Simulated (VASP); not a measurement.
# Al2O3: NMR shieldings, part 6 of 8

Aim: NMR shielding tensors and field gradients of Al2O3. The cell has space group Cmc2_1, a computed entry that need not be the common form of this compound. The start is a computed cell from the Materials Project.

VASP 6.6.1, plane waves and PAW; the level of theory is named at each step.

So far. Step 2 (Relaxation): At LDA, with these data sets, the largest force is down to 0.0064 eV/Å. Step 3 (Ground state): The cell has a gap of 4.17 eV on this mesh.

## (5) Cell strained (continued)

Level of this step: chemical shifts by linear response (GIPAW), LDA; plane waves and PAW (Al, O) (VASP).

From OUTCAR (step 5):

```text
   k-points           NKPTS =     36   k-points in BZ     NKDIM =     36   number of bands    NBANDS=     34

   ENCUT  =  560.0 eV  41.16 Ry    6.42 a.u.  10.88 10.78  9.35*2*pi/ulx,y,z

   NELECT =      48.0000    total number of electrons

  Total       -4.1232027     -2.2472041      2.1661742      0.7696752      0.3441584     -0.1586331
  in kB      -50.3997727    -27.4685933     26.4781276      9.4080883      4.2068034     -1.9390443
  external PRESSURE =     -17.1300795 kB  Pullay stress =       0.0000000 kB

 POSITION                                       TOTAL-FORCE (eV/Angst)
 -----------------------------------------------------------------------------------
      1.64446      0.86914      4.51139        -0.513981     -0.028745      0.421373
      8.11601      0.83523      4.52035         0.334414      0.208784      0.380804
      1.65034     -0.90101      2.09332        -0.283619     -0.291711      0.395827
      8.12188     -0.93492      2.10228         0.537378     -0.029068      0.308502
      4.87357      1.54801      2.37226        -0.186635      0.158143     -0.065842
      2.17124      0.64254      2.84997         0.115074     -0.025437     -0.301205
      7.58689      0.61416      2.85747        -0.190206      0.039527     -0.403187
      2.17473     -0.67256      0.43091         0.136684      0.065353     -0.420339
      7.59038     -0.70094      0.43841        -0.068113      0.061565     -0.259441
      4.89357     -1.61503      4.80103         0.119005     -0.158409     -0.056491
 -----------------------------------------------------------------------------------
    total drift:                               -0.000006     -0.000246      0.001167

 Electric field gradients after diagonalization (V/A^2)
 (convention: |V_zz| > |V_xx| > |V_yy|)
----------------------------------------------------------------------
 ion       V_xx      V_yy      V_zz     asymmetry (V_yy - V_xx)/ V_zz
----------------------------------------------------------------------
   1      24.254     7.593   -31.847       0.523
   2      22.749    10.011   -32.759       0.389
   3      22.657    10.326   -32.983       0.374
   4      22.937     8.463   -31.400       0.461
   5     -26.034   -16.259    42.293       0.231
   6      29.555    19.959   -49.514       0.194
   7      31.619    18.597   -50.216       0.259
   8      31.015    19.314   -50.329       0.232
   9      28.744    20.964   -49.708       0.157
  10     -25.725   -16.407    42.133       0.221
----------------------------------------------------------------------

  ORBITAL MAGNETIC SUSCEPTIBILITY, excluding core contribution
 -------------------------------------------------------------
  Approximate magnetic susceptibility, pGv (10^-6 cm^3/mole)
     1        -69.690268          0.263556          0.052387
     2          0.307582        -69.263366          0.266931
     3          0.132539          0.320771        -69.132616
 -------------------------------------------------------------
  Approximate magnetic susceptibility, vGv (10^-6 cm^3/mole)
     1        -68.422200          0.589362          0.087691
     2          0.602678        -66.448789          0.598568
     3          0.061651          0.594700        -66.582570

  BDIR labels direction of applied magnetic field (i.e. B0)
  For BDIR==1, B0 along x-axis, etc.
  Induced field listed along cartesian directions for each BDIR
 ------------------------------------------------------------------------------------------
                 EXCLUDING G=0 CONTRIBUTION              INCLUDING G=0 CONTRIBUTION
 ------------------------------------------------------------------------------------------
  ion  BDIR            X           Y           Z                X           Y           Z
          (   iso_shield        span        skew ) (   iso_shield        span        skew )
 ------------------------------------------------------------------------------------------
    1     1     505.5216    -11.8054    -13.3525         514.2410    -11.8334    -13.3581
          2      -4.3517    436.8238      9.5394          -4.3844    445.4978      9.5111
          3     -11.1186      7.3589    451.3124         -11.1327      7.3249    459.9726
          (     464.5526     76.5970      0.5175 ) (     473.2371     76.6299      0.5192 )

    2     1     505.5139     12.1542     14.0607         514.2332     12.1262     14.0551
          2       4.7642    436.3884      8.9503           4.7315    445.0624      8.9220
          3      11.7112      6.7277    451.3961          11.6971      6.6937    460.0563
          (     464.4328     76.8707      0.5404 ) (     473.1173     76.8763      0.5415 )

    3     1     505.6850     12.8429    -14.2096         514.4044     12.8149    -14.2152
          2       5.5441    436.4301     -8.6976           5.5115    445.1041     -8.7259
          3     -11.9388     -6.4173    451.4998         -11.9528     -6.4513    460.1599
          (     464.5383     77.1249      0.5539 ) (     473.2228     77.1823      0.5535 )

    4     1     505.3383    -12.3117     13.2131         514.0577    -12.3397     13.2075
          2      -4.9530    437.7098     -9.0986          -4.9856    446.3839     -9.1269
          3      10.9886     -6.9103    451.2287          10.9745     -6.9444    459.8889
          (     464.7590     75.4898      0.5450 ) (     473.4435     75.5648      0.5444 )

    5     1     260.4151      0.0296     -0.0735         269.1345      0.0016     -0.0791
          2       0.9280    188.4846      2.6491           0.8953    197.1587      2.6207
          3      -0.4208      2.5622    194.9866          -0.4348      2.5282    203.6468
          (     214.6288     72.8537      0.7711 ) (     223.3133     72.8804      0.7726 )

    6     1     188.6888     15.7363     -2.8747         197.4082     15.7084     -2.8803
          2      12.9500    205.4917      1.5284          12.9174    214.1657      1.5001
          3      -4.3362      1.0336    211.2220          -4.3503      0.9996    219.8822
          (     201.8008     33.9041     -0.8557 ) (     210.4854     33.8465     -0.8534 )

    7     1     187.9585    -15.5915      3.3282         196.6778    -15.6194      3.3226
          2     -12.9610    205.6510      1.7728         -12.9937    214.3251      1.7445
          3       4.7650      1.0195    211.7234           4.7509      0.9854    220.3836
          (     201.7776     34.4732     -0.8845 ) (     210.4622     34.5056     -0.8801 )

    8     1     188.2413    -15.5038     -3.3382         196.9607    -15.5318     -3.3438
          2     -12.9352    205.8298     -1.4265         -12.9678    214.5039     -1.4548
          3      -4.8302     -0.6658    211.6653          -4.8442     -0.6999    220.3255
          (     201.9122     34.5001     -0.8466 ) (     210.5967     34.5106     -0.8468 )

    9     1     188.3607     15.7146      2.8127         197.0800     15.6866      2.8071
          2      12.9901    205.4415     -1.2368          12.9574    214.1156     -1.2652
          3       4.3647     -0.7017    211.1299           4.3507     -0.7357    219.7901
          (     201.6440     34.1707     -0.8380 ) (     210.3286     34.0776     -0.8401 )

   10     1     260.4276      0.1905     -0.0517         269.1470      0.1625     -0.0573
          2       1.0137    188.6600     -2.4369           0.9810    197.3341     -2.4653
          3      -0.0404     -2.3033    194.9995          -0.0544     -2.3373    203.6596
          (     214.6957     72.5651      0.7817 ) (     223.3802     72.6296      0.7812 )
 ------------------------------------------------------------------------------------------

[... 2 parts as in an earlier step ...]

[... 8 further parts left out ...]
```

The atoms bear forces, and field gradients depend strongly on their positions.

Numbers from this step:

```
free energy (TOTEN)            : -81.2244 eV
pressure                       : -1.713 GPa
gap on the k-mesh              : 4.112 eV
least direct gap on the k-mesh : 4.112 eV
```

Valence and core; the G = 0 term is that of a spherical sample. NMR shielding, by row:

```
atom  isotropic shielding (ppm)  span (ppm)     skew  isotropic shielding without the G = 0 term (ppm)
 Al1                      473.2       76.63   0.5192                                             464.6
 Al2                      473.1       76.88   0.5415                                             464.4
 Al3                      473.2       77.18   0.5535                                             464.5
 Al4                      473.4       75.56   0.5444                                             464.8
  O5                      223.3       72.88   0.7726                                             214.6
  O6                      210.5       33.85  -0.8534                                             201.8
  O7                      210.5       34.51  -0.8801                                             201.8
  O8                      210.6       34.51  -0.8468                                             201.9
  O9                      210.3       34.08  -0.8401                                             201.6
 O10                      223.4       72.63   0.7812                                             214.7
```

Ordered as |Vzz| ≥ |Vxx| ≥ |Vyy|, the program's way. Electric field gradients, by row:

```
atom  Vxx (V/Å²)  Vyy (V/Å²)  Vzz (V/Å²)  asymmetry
 Al1       24.25       7.593      -31.85      0.523
 Al2       22.75       10.01      -32.76      0.389
 Al3       22.66       10.33      -32.98      0.374
 Al4       22.94       8.463       -31.4      0.461
  O5      -26.03      -16.26       42.29      0.231
  O6       29.55       19.96      -49.51      0.194
  O7       31.62        18.6      -50.22      0.259
  O8       31.02       19.31      -50.33      0.232
  O9       28.74       20.96      -49.71      0.157
 O10      -25.73      -16.41       42.13      0.221
```

Against the first shielding run the largest change is +0.7 ppm, on Al4.

Measured cost of this study's runs, whether or not they are used above (VASP, LDA, Al2O3, 10 atoms), all on 4 MPI ranks of AMD EPYC 7R43 (Zen 3), shared host:

| run | k-mesh | cutoff | runs | wall time |
| --- | --- | --- | --- | --- |
| relaxation of atoms | 4×4×4 | 520 eV | 1 | 2.5 min |
| SCF | 5×5×5 | 520 eV | 1 | 34 s |
| NMR shieldings and field gradients | 4×4×4 | 560 eV | 2 | 19 to 31 min each |

[end of part 6 of 8]

[Lines on the potential files, build, host, timing and source positions are cut from VASP's logs without a mark.]

[Logs are printed without paths, hosts, clocks, repeated set-up lines and the standing remarks that a program may print on its own settings, such as how far it seeks lower states.]

[Hosts, paths, dates, database ids (printed as entryN), source tags and the programs' standing remarks are cut or masked in the printed files.]
